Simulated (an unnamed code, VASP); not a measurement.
# SnPHO3 in two plane-wave programs, part 2 of 2

Wanted: the spread between two codes on one cell, functional and k mesh. The cell is taken from a series of runs on this material, whose earlier steps may have relaxed, scaled, displaced or heated it; both programs get it as it stands.

VASP 6.6.1 and the unnamed code.

So far: The starting structure; the unnamed code: G0W0 gap, PBE.

### Step 3. VASP: G0W0 gap, PBE

Level of this step: G0W0 on PBE; plane waves and PAW (Sn_d_GW, H_GW, P_GW, O_GW) (VASP).

The same cell, functional and mesh now go to VASP, with its own data sets.

Lines of VASP's logs that name or quote its potential files are left out.

The run reads the wave functions of an earlier VASP run, which isn't shown here.

The input, INCAR:

```
SYSTEM = SnPHO3
PREC = Accurate
ENCUT = 440
ISMEAR = 0
SIGMA = 0.01
LREAL = .FALSE.
GGA = PE
NBANDS = 697
ALGO = EVGW0
NELMGW = 1
ENCUTGW = 140
NOMEGA = 64
PRECFOCK = Fast
NBANDSGW = 46
LWAVE = .FALSE.
LCHARG = .FALSE.
```

The input, POSCAR:

```
SnPHO3
1.0
    3.5378500000     -6.1734000000      0.0000000000
    3.5378500000      6.1734000000      0.0000000000
   -2.4064519505      0.0000000000      4.0161146174
Sn H P O
2 2 2 6
Direct
    0.0344577870      0.7578180679      0.9413356354
    0.7578180679      0.0344577870      0.4413356354
    0.4126314221      0.3019055754      0.8971543145
    0.3019055754      0.4126314221      0.3971543145
    0.6387356942      0.3655891476      0.1089279318
    0.3655891476      0.6387356942      0.6089279318
    0.7627878949      0.6068206871      0.4193320983
    0.6068206871      0.7627878949      0.9193320983
    0.5657416760      0.1428969581      0.1735653793
    0.1428969581      0.5657416760      0.6735653793
    0.7922946565      0.3990404331      0.9165546407
    0.3990404331      0.7922946565      0.4165546407
```

The input, KPOINTS:

```
Automatic mesh
0
Gamma
2 2 4
0 0 0
```

PAW data sets: Sn_d_GW, H_GW, P_GW and O_GW (PBE family, release 64).

Started as:

```bash
$ export OMP_NUM_THREADS=4
$ mpirun -np 1 vasp_std
```

Numbers of over 12 decimals in the logs are rounded to 6 here.

The program printed:

```text
[banner, memory and clock lines left out]
running    1 mpi-ranks, on    1 nodes
 distrk:  each k-point on    1 cores,    1 groups
 distr:  one band on    1 cores,    1 groups
 Offloading initialized ...    1 GPUs detected
 POSCAR found type information on POSCAR SnH P O
 POSCAR found :  4 types and      12 ions
|                                                                             |
|           W    W    AA    RRRRR   N    N  II  N    N   GGGG   !!!           |
|           W    W   A  A   R    R  NN   N  II  NN   N  G    G  !!!           |
|           W    W  A    A  R    R  N N  N  II  N N  N  G       !!!           |
|           W WW W  AAAAAA  RRRRR   N  N N  II  N  N N  G  GGG   !            |
|           WW  WW  A    A  R   R   N   NN  II  N   NN  G    G                |
|           W    W  A    A  R    R  N    N  II  N    N   GGGG   !!!           |
|                                                                             |
|     The default for ENCUTGWSOFT is different in this version of VASP.       |
|     please manually set ENCUTGWSOFT =140 in the INCAR file.                 |
|                                                                             |

 LDA part: xc-table for (Slater+PW92), standard interpolation
 found WAVECAR, reading the header
 POSCAR, INCAR and KPOINTS ok, starting setup
 FFT: planning ... GRIDC
 FFT: planning ... GRID_SOFT
 FFT: planning ... GRID
 reading WAVECAR
 the WAVECAR file was read successfully
 initial charge from wavefunction

 The Fermi energy was updated, please check that it is located mid-gap
 values below the HOMO (VB) or above the LUMO (CB) will cause erroneous energies
 E-fermi :   3.6062

 calculate exact exchange contribution
 the WAVEDER file was read successfully
energies w=
    0.000    0.000    0.986    0.000    1.969    0.000    2.948    0.000
    3.921    0.000    4.887    0.000    5.843    0.000    6.789    0.000
    7.723    0.000    8.646    0.000    9.556    0.000   10.455    0.000
   11.341    0.000   12.215    0.000   13.079    0.000   13.932    0.000
   14.776    0.000   15.613    0.000   16.442    0.000   17.266    0.000
   18.086    0.000   18.904    0.000   19.721    0.000   20.539    0.000
   21.359    0.000   22.184    0.000   23.016    0.000   23.856    0.000
   24.707    0.000   25.572    0.000   26.453    0.000   27.353    0.000
   28.275    0.000   29.222    0.000   30.199    0.000   31.209    0.000
   32.256    0.000   33.347    0.000   34.487    0.000   35.682    0.000
   36.941    0.000   38.270    0.000   39.682    0.000   41.187    0.000
   42.799    0.000   44.533    0.000   46.409    0.000   48.450    0.000
   50.683    0.000   53.142    0.000   55.867    0.000   58.910    0.000
   62.334    0.000   66.223    0.000   70.682    0.000   75.852    0.000
   81.921    0.000   89.151    0.000   97.909    0.000  108.737    0.000
  122.459    0.000  140.401    0.000  164.832    0.000  200.000    0.000
 responsefunction array rank=     680
 LDA part: xc-table for (Slater+PW92), standard interpolation

 allocating  64 responsefunctions rank=   680
 shmem allocating  64 responsefunctions rank=   680
 response function shared by NCSHMEM nodes    1
 Doing            64  frequencies on each core in blocks of            64
NQ=   1    0.0000    0.0000    0.0000,
|.........|.........|.........|.........|.........|.........|.........|.........
 performed       1378000 updates of chi_q(r,r)
 total number of BLAS operations       4789.11 Gflops
NQ=   2    0.5000    0.0000    0.0000,
|.........|.........|.........|.........|.........|.........|.........|.........
 performed       2948000 updates of chi_q(r,r)
 total number of BLAS operations      10599.93 Gflops
NQ=   3    0.5000    0.5000    0.0000,
|.........|.........|.........|.........|.........|.........|.........|.........
 performed       4326000 updates of chi_q(r,r)
 total number of BLAS operations      15403.59 Gflops
NQ=   4    0.0000    0.0000    0.2500,
|.........|.........|.........|.........|.........|.........|.........|.........
 performed       5896000 updates of chi_q(r,r)
 total number of BLAS operations      20910.85 Gflops
NQ=   5    0.5000    0.0000    0.2500,
|.........|.........|.........|.........|.........|.........|.........|.........
 performed       7723000 updates of chi_q(r,r)
 total number of BLAS operations      27375.57 Gflops
NQ=   6    0.5000    0.5000    0.2500,
|.........|.........|.........|.........|.........|.........|.........|.........
 performed       9293000 updates of chi_q(r,r)
 total number of BLAS operations      32983.12 Gflops
NQ=   7    0.0000    0.0000    0.5000,
|.........|.........|.........|.........|.........|.........|.........|.........
 performed      10671000 updates of chi_q(r,r)
 total number of BLAS operations      37500.05 Gflops
NQ=   8    0.5000    0.0000    0.5000,
|.........|.........|.........|.........|.........|.........|.........|.........
 performed      12241000 updates of chi_q(r,r)
 total number of BLAS operations      42842.19 Gflops
NQ=   9    0.5000    0.5000    0.5000,
|.........|.........|.........|.........|.........|.........|.........|.........
 performed      13619000 updates of chi_q(r,r)
 total number of BLAS operations      47616.78 Gflops
 resolving degeneracies of screened two electron integrals

 calculate QP shifts <psi_nk| G(iteration)W_0 |psi_nk>: iteration 1
 entering main loop
```

From OUTCAR (step 3):

```text
ion  position               nearest neighbor table
   1  0.034  0.758  0.941-  10 2.17  11 2.19   7 2.24
   2  0.758  0.034  0.441-   9 2.17  12 2.19   8 2.24
   3  0.413  0.302  0.897-   5 1.41
   4  0.302  0.413  0.397-   6 1.41
   5  0.639  0.366  0.109-   3 1.41   9 1.54   7 1.54  11 1.55
   6  0.366  0.639  0.609-   4 1.41  10 1.54   8 1.54  12 1.55
   7  0.763  0.607  0.419-   5 1.54   1 2.24
   8  0.607  0.763  0.919-   6 1.54   2 2.24
   9  0.566  0.143  0.174-   5 1.54   2 2.17
  10  0.143  0.566  0.674-   6 1.54   1 2.17
  11  0.792  0.399  0.917-   5 1.55   1 2.19
  12  0.399  0.792  0.417-   6 1.55   2 2.19

  LATTYP: Found a base centered monoclinic cell.
 ALAT       =     7.0757000000
 B/A-ratio  =     1.7449580960
 C/A-ratio  =     0.6616871829
 COS(beta)  =    -0.5139904634

 Subroutine GETGRP returns: Found  2 space group operations
 (whereof  1 operations were pure point group operations)

The static configuration has the point symmetry C_1 .
 The point group associated with its full space group is C_1h.

 Found      9 irreducible k-points:

   k-points           NKPTS =      9   k-points in BZ     NKDIM =     16   number of bands    NBANDS=    697

   dimension x,y,z NGX =    50 NGY =   50 NGZ =   32
   dimension x,y,z NGXF=   100 NGYF=  100 NGZF=   64

   ENCUT  =  440.0 eV  32.34 Ry    5.69 a.u.  12.17 12.17  8.01*2*pi/ulx,y,z

   NELECT =      76.0000    total number of electrons

  energy-cutoff  :      440.00
  volume of cell :      175.43
      direct lattice vectors                 reciprocal lattice vectors
     3.537850000 -6.173400000  0.000000000     0.141328773 -0.080992646  0.084684063
     3.537850000  6.173400000  0.000000000     0.141328773  0.080992646  0.084684063
    -2.406451951  0.000000000  4.016114617    -0.000000000  0.000000000  0.248996878

 k-points in reciprocal lattice and weights: Automatic mesh
   0.00000000  0.00000000  0.00000000       0.063
   0.50000000  0.00000000  0.00000000       0.125
   0.50000000  0.50000000  0.00000000       0.063
   0.00000000  0.00000000  0.25000000       0.125
   0.50000000  0.00000000  0.25000000       0.250
   0.50000000  0.50000000  0.25000000       0.125
   0.00000000  0.00000000  0.50000000       0.063
   0.50000000  0.00000000  0.50000000       0.125
   0.50000000  0.50000000  0.50000000       0.063

 E-fermi :   3.6062

 QP shifts <psi_nk| G(iteration)W_0 |psi_nk>: iteration 1
 for sc-GW calculations column KS-energies equals QP-energies in previous step
 and V_xc(KS)=  KS-energies - (<T + V_ion + V_H > + <T+V_H+V_ion>^1  + <V_x>^1)
 k-point   1 :       0.0000    0.0000    0.0000
  band No.  KS-energies  QP-energies   sigma(KS)   V_xc(KS)     V^pw_x(r,r')   Z            occupation Imag(sigma)
    ...
     35       0.0637      -1.0984     -19.7236     -18.1830     -23.4989       0.7543       2.0000       0.1507
     36       0.1589      -0.9434     -20.1965     -18.7154     -24.4215       0.7442       2.0000       0.1649
     37       0.9785      -0.1783     -17.7675     -16.2715     -20.2971       0.7733       2.0000       0.1139
     38       1.8103       0.7701     -16.6469     -15.3239     -18.2714       0.7862       2.0000       0.0848
     39       5.5766       6.2842      -9.3307     -10.2027      -5.9181       0.8114       0.0000      -0.1160
     40       6.8240       7.7162     -10.9696     -12.0898      -7.4938       0.7964       0.0000      -0.1305
     41       6.8915       7.6490      -8.9301      -9.8703      -5.2128       0.8056       0.0000      -0.1361
     42       7.0993       7.9744     -10.4623     -11.5613      -6.8638       0.7963       0.0000      -0.1370
    ...

 k-point   2 :       0.5000    0.0000    0.0000
  band No.  KS-energies  QP-energies   sigma(KS)   V_xc(KS)     V^pw_x(r,r')   Z            occupation Imag(sigma)
    ...
     35       0.0136      -1.1651     -19.8182     -18.2471     -23.7951       0.7502       2.0000       0.1587
     36       0.1775      -0.9116     -20.3810     -18.9173     -24.6327       0.7441       2.0000       0.1653
     37       0.9208      -0.2078     -16.5626     -15.1114     -18.7757       0.7777       2.0000       0.1077
     38       1.5605       0.4768     -16.6994     -15.3192     -18.4929       0.7851       2.0000       0.0907
     39       6.1269       6.9113     -10.1048     -11.0788      -6.5745       0.8053       0.0000      -0.1219
     40       6.3741       7.1383      -9.9640     -10.9128      -6.4169       0.8054       0.0000      -0.1257
     41       6.7665       7.6066      -9.9885     -11.0402      -6.3984       0.7988       0.0000      -0.1346
     42       7.3579       8.2348      -9.9651     -11.0598      -6.1868       0.8011       0.0000      -0.1401
    ...

 k-point   3 :       0.5000    0.5000    0.0000
  band No.  KS-energies  QP-energies   sigma(KS)   V_xc(KS)     V^pw_x(r,r')   Z            occupation Imag(sigma)
    ...
     35       0.1187      -0.9780     -20.2792     -18.8111     -24.3806       0.7470       2.0000       0.1600
     36       0.1425      -0.9522     -20.3203     -18.8464     -24.6094       0.7427       2.0000       0.1678
     37       1.0849      -0.0464     -16.1070     -14.6636     -17.9924       0.7838       2.0000       0.0983
     38       1.0920      -0.1101     -16.2827     -14.7534     -18.0988       0.7860       2.0000       0.0971
     39       5.9421       6.6723      -9.0952      -9.9996      -5.5806       0.8074       0.0000      -0.1224
     40       6.2889       7.0908     -10.3481     -11.3423      -6.9450       0.8065       0.0000      -0.1191
     41       6.8045       7.6542     -10.7144     -11.7774      -7.1468       0.7994       0.0000      -0.1305
     42       6.9930       7.8696     -10.5515     -11.6457      -6.9169       0.8012       0.0000      -0.1299
    ...

 k-point   4 :       0.0000    0.0000    0.2500
  band No.  KS-energies  QP-energies   sigma(KS)   V_xc(KS)     V^pw_x(r,r')   Z            occupation Imag(sigma)
    ...
     35       0.0278      -1.1303     -19.6918     -18.1462     -23.6110       0.7493       2.0000       0.1591
     36       0.4113      -0.6717     -19.8697     -18.4256     -23.8232       0.7500       2.0000       0.1547
     37       0.8068      -0.3496     -17.4567     -15.9572     -19.9937       0.7712       2.0000       0.1171
     38       1.5250       0.4495     -16.6945     -15.3228     -18.4933       0.7840       2.0000       0.0918
     39       5.5756       6.2931      -9.6199     -10.5061      -6.1986       0.8096       0.0000      -0.1172
     40       6.2313       6.9263      -9.4344     -10.3006      -6.0749       0.8024       0.0000      -0.1263
     41       6.8735       7.7426     -10.2531     -11.3388      -6.6562       0.8005       0.0000      -0.1316
     42       7.4711       8.4033     -10.6966     -11.8638      -7.0981       0.7987       0.0000      -0.1340
    ...

[... 4 further parts left out ...]
```

### Step 4. Differences

Known differences besides the potentials themselves: fixed occupations in the unnamed code, narrow Gaussian smearing in VASP; the cutoff is 420 eV in the unnamed code and 440 eV in VASP; VASP leaves aspherical gradient terms in its spheres out (LASPH is not set), the unnamed code keeps them; the unnamed code integrates over frequency by contour deformation, VASP on a grid of NOMEGA points; the unnamed code's G0W0 levels solve the quasiparticle equation, VASP's are linearised. Total energies have different zeros and are not compared.

Both answers:

```
                   quantity  unnamed  VASP  difference
  G0W0 gap on the mesh (eV)    5.26  5.27        0.00
Kohn-Sham gap under it (eV)    3.59  3.59        0.00
```

### Step 5. Summary of results

| Property | Result |
| --- | --- |
| difference in G0W0 gap on the mesh (G0W0 gap, PBE) | -0.0050 eV |

In words: The difference in G0W0 gap on the mesh is -0.0050 eV (G0W0 gap, PBE). Such differences can come from data sets, numerical settings and the points named under the comparisons, not from the functional's error against experiment.

[Lines on the potential files, build, host, timing and source positions are cut from VASP's logs without a mark.]

[Logs are printed without paths, hosts, clocks, repeated set-up lines and the standing remarks that a program may print on its own settings, such as how far it seeks lower states.]

[Hosts, paths, dates, database ids (printed as entryN), source tags and the programs' standing remarks are cut or masked in the printed files.]

[VASP runs that did not converge can be left out without a line of their own.]
